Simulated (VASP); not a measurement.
# CeMg6Mn (Amm2) in VASP: reference runs

How does CeMg6Mn come out in PBE? The cell is run as given and disturbed.

Everything below comes from runs of VASP 6.6.1. Logs are shortened: lines on timing, memory, paths and dates and some standing lists are left out, and cuts for length are marked.

## Step 1: The crystal as given

Symmetry: Amm2, No. 38, orthorhombic system. The conventional cell has a = 4.600 Å, b = 6.319 Å, c = 12.164 Å, α = 90.00°, β = 90.00°, γ = 90.00°. Ce (site symmetry mm2) has 2 Mn at 2.44 Å as nearest neighbours. Around Mn (site symmetry mm2) lie 2 Ce at 2.44 Å. Around Mg (site symmetry mm2) lie 8 Mg at 2.99 to 3.22 Å and 2 Ce at 3.22 Å. Around Mg (site symmetry m) lie 7 Mg at 2.92 to 3.22 Å and 1 Ce at 3.08 Å and 2 Mn at 3.33 Å. Mg (site symmetry mm2) has 8 Mg at 2.99 to 3.35 Å and 2 Mn at 3.19 Å as nearest neighbours. Mg (site symmetry m) has 1 Mn at 2.91 Å and 6 Mg at 2.92 to 3.23 Å and 2 Ce at 3.22 Å as nearest neighbours.

The cell comes from a database or a generator and needn't be the stable form of this composition.

## Step 2: Single point, PBE, collinear spin, ferromagnetic start

File INCAR:

```
  PREC = Accurate
  ENCUT = 520
  EDIFF = 1E-7
  ISMEAR = -1
  SIGMA = 0.05
  LREAL = F
  LASPH = T
  NELM = 150
  ALGO = Normal
  ISIF = 2
  LWAVE = F
  LCHARG = F
  ISPIN = 2
  MAGMOM = 1 4 0 0 0 0 0 0
  LORBIT = 11
  LMAXMIX = 6
  GGA = PE
  NBANDS = 32
```

File KPOINTS:

```
regular mesh
0
Gamma
  6 5 5
```

File POSCAR:

```
CeMg6Mn
1.0
    4.5995246900      0.0000000000      0.0000000000
    0.0000000000      3.1594079217      6.0821192295
    0.0000000000     -3.1594079217      6.0821192295
Ce Mn Mg
1 1 6
Direct
    0.5000000000      0.7136925200      0.7136925200
    0.0000000000      0.7817191600      0.7817191600
    0.5000000000      0.1627231700      0.1627231700
    0.5000000000      0.6833247900      0.1802292400
    0.5000000000      0.1802292400      0.6833247900
    0.0000000000      0.3201738200      0.3201738200
    0.0000000000      0.8234140700      0.3347232400
    0.0000000000      0.3347232400      0.8234140700
```

Potentials or basis: VASP PAW PBE potentials, release 64 (Ce, Mn_pv, Mg).

The run is started by

```sh
$ cat potpaw_PBE.64/Ce/POTCAR potpaw_PBE.64/Mn_pv/POTCAR potpaw_PBE.64/Mg/POTCAR > POTCAR
$ mpirun -np 1 vasp_std > vasp.out
```

OUTCAR:

```text
PREC = Accurate
   ENCUT = 520
   EDIFF = 1E-7
   ISMEAR = -1
   LREAL = F
   LASPH = T
   NELM = 150
   ISIF = 2
   ISPIN = 2
   LORBIT = 11
   GGA = PE

 ion  position               nearest neighbor table
   1  0.500  0.714  0.714-   2 2.44   2 2.44   5 3.08   4 3.08   8 3.22   7 3.22   7 3.22   8 3.22
                             3 3.22   3 3.22
   2  0.000  0.782  0.782-   1 2.44   1 2.44   8 2.91   7 2.91   6 3.19   6 3.19   5 3.33   4 3.33
                             4 3.33   5 3.33
   3  0.500  0.163  0.163-   7 2.99   8 2.99   7 2.99   8 2.99   6 2.99   6 2.99   4 3.22   5 3.22
                             1 3.22   1 3.22   4 3.64   5 3.64
   4  0.500  0.683  0.180-   7 2.92   7 2.92   1 3.08   6 3.11   6 3.11   5 3.14   5 3.18   3 3.22
                             2 3.33   2 3.33   3 3.64
   5  0.500  0.180  0.683-   8 2.92   8 2.92   1 3.08   6 3.11   6 3.11   4 3.14   4 3.18   3 3.22
                             2 3.33   2 3.33   3 3.64
   6  0.000  0.320  0.320-   3 2.99   3 2.99   5 3.11   4 3.11   4 3.11   5 3.11   2 3.19   2 3.19
                             8 3.35   7 3.35   7 3.51   8 3.51
   7  0.000  0.823  0.335-   2 2.91   4 2.92   4 2.92   3 2.99   3 2.99   8 3.09   1 3.22   1 3.22
                             8 3.23   6 3.35   6 3.51
   8  0.000  0.335  0.823-   2 2.91   5 2.92   5 2.92   3 2.99   3 2.99   7 3.09   1 3.22   1 3.22
                             7 3.23   6 3.35   6 3.51

  LATTYP: Found a base centered orthorhombic cell.
 ALAT       =     6.3188158434
 B/A-ratio  =     1.9250819711
 C/A-ratio  =     0.7279092798

  Lattice vectors:

 A1 = (   0.0000000000,   3.1594079217,  -6.0821192295)
 A2 = (   0.0000000000,   3.1594079217,   6.0821192295)
 A3 = (   4.5995246900,   0.0000000000,   0.0000000000)

Analysis of symmetry for initial positions (statically):
=====================================================================
 Subroutine PRICEL returns:
 Original cell was already a primitive cell.

 Routine SETGRP: Setting up the symmetry group for a
 base centered orthorhombic supercell.

 Subroutine GETGRP returns: Found  4 space group operations
 (whereof  4 operations were pure point group operations)
 out of a pool of  8 trial point group operations.

The static configuration has the point symmetry C_2v.

Analysis of symmetry for dynamics (positions and initial velocities):
=====================================================================
 Subroutine PRICEL returns:
 Original cell was already a primitive cell.

 Routine SETGRP: Setting up the symmetry group for a
 base centered orthorhombic supercell.

 Subroutine GETGRP returns: Found  4 space group operations
 (whereof  4 operations were pure point group operations)
 out of a pool of  8 trial point group operations.

The dynamic configuration has the point symmetry C_2v.

Analysis of structural, dynamic, and magnetic symmetry:
=====================================================================
 Subroutine PRICEL returns:
 Original cell was already a primitive cell.

 Routine SETGRP: Setting up the symmetry group for a
 base centered orthorhombic supercell.

 Subroutine GETGRP returns: Found  4 space group operations
 (whereof  4 operations were pure point group operations)
 out of a pool of  8 trial point group operations.

The overall configuration has the point symmetry C_2v.

 Subroutine INISYM returns: Found  4 space group operations
 (whereof  4 operations are pure point group operations),
 and found     1 'primitive' translations

----------------------------------------------------------------------------------------

                                     Primitive cell

  volume of cell :     176.7680

  direct lattice vectors                    reciprocal lattice vectors
     4.599524690  0.000000000  0.000000000     0.217413769  0.000000000  0.000000000
     0.000000000  3.159407922  6.082119229     0.000000000  0.158257500  0.082208188
     0.000000000 -3.159407922  6.082119229     0.000000000 -0.158257500  0.082208188

  length of vectors
     4.599524690  6.853760481  6.853760481     0.217413769  0.178335702  0.178335702

  position of ions in fractional coordinates (direct lattice)
     0.500000000  0.713692520  0.713692520
     0.000000000  0.781719160  0.781719160
     0.500000000  0.162723170  0.162723170
[... 80 lines left out ...]
   ISTART =      0    job   : 0-new  1-cont  2-samecut
   ICHARG =      2    charge: 1-file 2-atom 10-const
   ISPIN  =      2    spin polarized calculation?
   LNONCOLLINEAR =      F non collinear calculations
   LSORBIT =      F    spin-orbit coupling
   LASPH  =      T    aspherical Exc in radial PAW
   ENCUT  =  520.0 eV  38.22 Ry    6.18 a.u.   8.55 12.74 12.74*2*pi/ulx,y,z
   NELM   =    150;   NELMIN=  2; NELMDL= -5     # of ELM steps
   EDIFF  = 0.1E-06   stopping-criterion for ELM
   LREAL  =      F    real-space projection
   EDIFFG = 0.1E-05   stopping-criterion for IOM
   NSW    =      0    number of steps for IOM
   IBRION =     -1    ionic relax: 0-MD 1-quasi-New 2-CG
   NFREE  =      0    steps in history (QN), initial steepest desc. (CG)
   ISIF   =      2    stress and relaxation
   ISYM   =      2    0-nonsym 1-usesym 2-fastsym
   POTIM  = 0.5000    time-step for ionic-motion
   TEBEG  =    0.0;   TEEND  =   0.0 temperature during run
   PSTRESS=    0.0 pullay stress
   NELECT =      37.0000    total number of electrons
   NUPDOWN=      -1.0000    fix difference up-down
   EMIN   =  10.00;   EMAX   =-10.00  energy-range for DOS
   EFERMI =   0.00;   METHOD = LEGACY
   ISMEAR =    -1;   SIGMA  =   0.05  broadening in eV -4-tet -1-fermi 0-gaus
   EFERMI_NEDOS =   21; number of points for ismear=-14 and -15
   IALGO  =     38    algorithm
   IMIX   =      4    mixing-type and parameters
     AMIX     =   0.40;   BMIX     =  1.00
     AMIX_MAG =   1.60;   BMIX_MAG =  1.00
  volume/ion in A,a.u.               =      22.10       149.11
  Fermi-wavevector in a.u.,A,eV,Ry     =   0.972018  1.836847 12.855037  0.944819
  Thomas-Fermi vector in A             =   2.102282
   LORBIT       =     11    0 simple, 1 ext, 2 COOP (PROOUT), +10 PAW based schemes
   GGA     = PE    functional components
   LHFCALC =     F    Hartree Fock is set to
   AEXX    =    0.0000 exact exchange contribution
   IVDW    =     0    specifies the selected vdW correction
   LEPSILON=     F    determine dielectric tensor
   LRPA    =     F    only Hartree local field effects (RPA)
 spin polarized calculation
  energy-cutoff  :      520.00
  volume of cell :      176.77
 maximum number of plane-waves:      4787
 NGX is ok and might be reduce to    36
   NGX = 17   NGY = 25   NGZ = 25

 number of electron      36.9999999 magnetization       1.1298470

 Free energy of the ion-electron system (eV)
  ---------------------------------------------------
  ext. energy  EPLUGINS =         0.00000000
  ---------------------------------------------------
  free energy    TOTEN  =       -22.36828815 eV

  energy without entropy =      -22.31702380  energy(sigma->0) =      -22.34265597

 E-fermi :   3.8956     XC(G=0):  -9.2166

 val. band max:        3.8902189346   @ k =   0.0000  -0.2000   0.2000
 cond. band min:       3.9024095073   @ k =   0.0000   0.2000   0.0000
 fundamental gap:      0.0121905728
 Fermi energy:         3.8956023199

 spin component 1

 k-point     1 :       0.0000    0.0000    0.0000
  band No.  band energies     occupation
      1     -44.6583      1.00000
      2     -44.5993      1.00000
      3     -44.4334      1.00000
      4     -30.1769      1.00000
      5     -13.2360      1.00000
      6     -13.1226      1.00000
[... 781 lines left out ...]
     29       5.3333      0.00000
     30       5.7549      0.00000

 [... further k-points ...]

 spin component 2

 k-point     1 :       0.0000    0.0000    0.0000
  band No.  band energies     occupation
      1     -42.8404      1.00000
      2     -42.5162      1.00000
      3     -42.4121      1.00000
      4     -30.4359      1.00000
      5     -13.4479      1.00000
      6     -13.3914      1.00000
[... 781 lines left out ...]
     29       5.7319      0.00000
     30       6.0106      0.00000

 [... further k-points ...]

 [bands above 30 left out]

------------------------ aborting loop because EDIFF is reached ----------------------------------------

  FORCE on cell =-STRESS in cart. coord.  units (eV):
  Direction    XX          YY          ZZ          XY          YZ          ZX
  --------------------------------------------------------------------------------------
  -------------------------------------------------------------------------------------
  Total        3.1338088      0.4415338      0.8764523      0.0000000      0.0000000      0.0000000
  in kB       28.4039992      4.0019434      7.9439280      0.0000000      0.0000000      0.0000000
  external PRESSURE =      13.4499569 kB  Pullay stress =       0.0000000 kB

 VOLUME and BASIS-vectors are now :
 -----------------------------------------------------------------------------
  energy-cutoff  :      520.00
  volume of cell :      176.77
      direct lattice vectors                 reciprocal lattice vectors
     4.599524690  0.000000000  0.000000000     0.217413769  0.000000000  0.000000000
     0.000000000  3.159407922  6.082119229     0.000000000  0.158257500  0.082208188
     0.000000000 -3.159407922  6.082119229     0.000000000 -0.158257500  0.082208188

 POSITION                                       TOTAL-FORCE (eV/Angst)
 -----------------------------------------------------------------------------------
      2.29976      0.00000      8.68153         0.000000     -0.000000     -0.283734
      0.00000      0.00000      9.50902         0.000000     -0.000000      0.321017
      2.29976      0.00000      1.97940         0.000000     -0.000000     -0.087643
      2.29976      1.58948      5.25224         0.000000     -0.048286      0.073976
      2.29976     -1.58948      5.25224         0.000000      0.048286      0.073976
      0.00000      0.00000      3.89467         0.000000     -0.000000     -0.046595
      0.00000      1.54397      7.04393         0.000000     -0.003682     -0.025499
      0.00000     -1.54397      7.04393         0.000000      0.003682     -0.025499
 -----------------------------------------------------------------------------------
    total drift:                               -0.000000      0.000000     -0.000543

  FREE ENERGIE OF THE ION-ELECTRON SYSTEM (eV)
  ---------------------------------------------------
  free  energy   TOTEN  =       -22.3682881467 eV

  energy  without entropy=      -22.3170238033  energy(sigma->0) =      -22.34265597

 total charge

# of ion       s       p       d       f       tot
--------------------------------------------------
    1        2.060   5.602   1.326   1.045  10.034
    2        0.330   6.157   5.272   0.000  11.759
    3        0.239   0.139   0.013   0.000   0.391
    4        0.224   0.128   0.012   0.000   0.364
    5        0.224   0.128   0.012   0.000   0.364
    6        0.196   0.125   0.013   0.000   0.333
    7        0.229   0.136   0.015   0.000   0.380
    8        0.229   0.136   0.015   0.000   0.380
--------------------------------------------------
tot          3.730  12.552   6.679   1.045  24.006

 magnetization (x)

# of ion       s       p       d       f       tot
--------------------------------------------------
    1       -0.002   0.006  -0.165  -0.388  -0.550
    2        0.021   0.006   1.864   0.000   1.891
    3        0.002  -0.002  -0.001   0.000  -0.001
    4       -0.001  -0.007  -0.000   0.000  -0.008
    5       -0.001  -0.007  -0.000   0.000  -0.008
    6       -0.003  -0.002   0.000   0.000  -0.005
    7        0.000  -0.005  -0.000   0.000  -0.005
    8        0.000  -0.005  -0.000   0.000  -0.005
--------------------------------------------------
tot          0.015  -0.015   1.697  -0.388   1.309
```

Run time: 13 min. Hardware: 1 thread of AMD EPYC 9R45 (Zen 5), shared host; peak memory 0.58 GiB.

Results:

| Quantity | Value |
| --- | --- |
| Free energy | -22.3683 eV |
| Pressure | 1.3 GPa |
| Largest force | 0.321 eV/Å |
| Band gap on the k mesh | none (metal or under the smearing width) |
| Net moment | 1.13 μB per cell |
| Site moments | Ce -0.55; Mn +1.89; Mg -0.00, -0.01 μB |
| Valence electrons inside the program's atomic spheres | Ce 10.03; Mn 11.76; Mg 0.39, 0.36, 0.33, 0.38 |

Forces on the atoms (eV/Å):
```
Ce   0.000  0.000 -0.284
Mn   0.000  0.000  0.321
Mg   0.000  0.000 -0.088
Mg   0.000 -0.048  0.074
Mg   0.000  0.048  0.074
Mg   0.000  0.000 -0.047
Mg   0.000 -0.004 -0.025
Mg   0.000  0.004 -0.025
```

Stress tensor (GPa, compression positive):
```
2.84 0.00 0.00
0.00 0.40 0.00
0.00 0.00 0.79
```

Caveat: the magnetic or orbital state may not be the lowest; spin-orbit coupling is left out, which moves the levels of the heavy elements; without U or exact exchange the f levels are misplaced, which can close gaps and shift moments and volumes. The state reached can hang on the start; a lower one may exist.

[end of part 1 of 2]
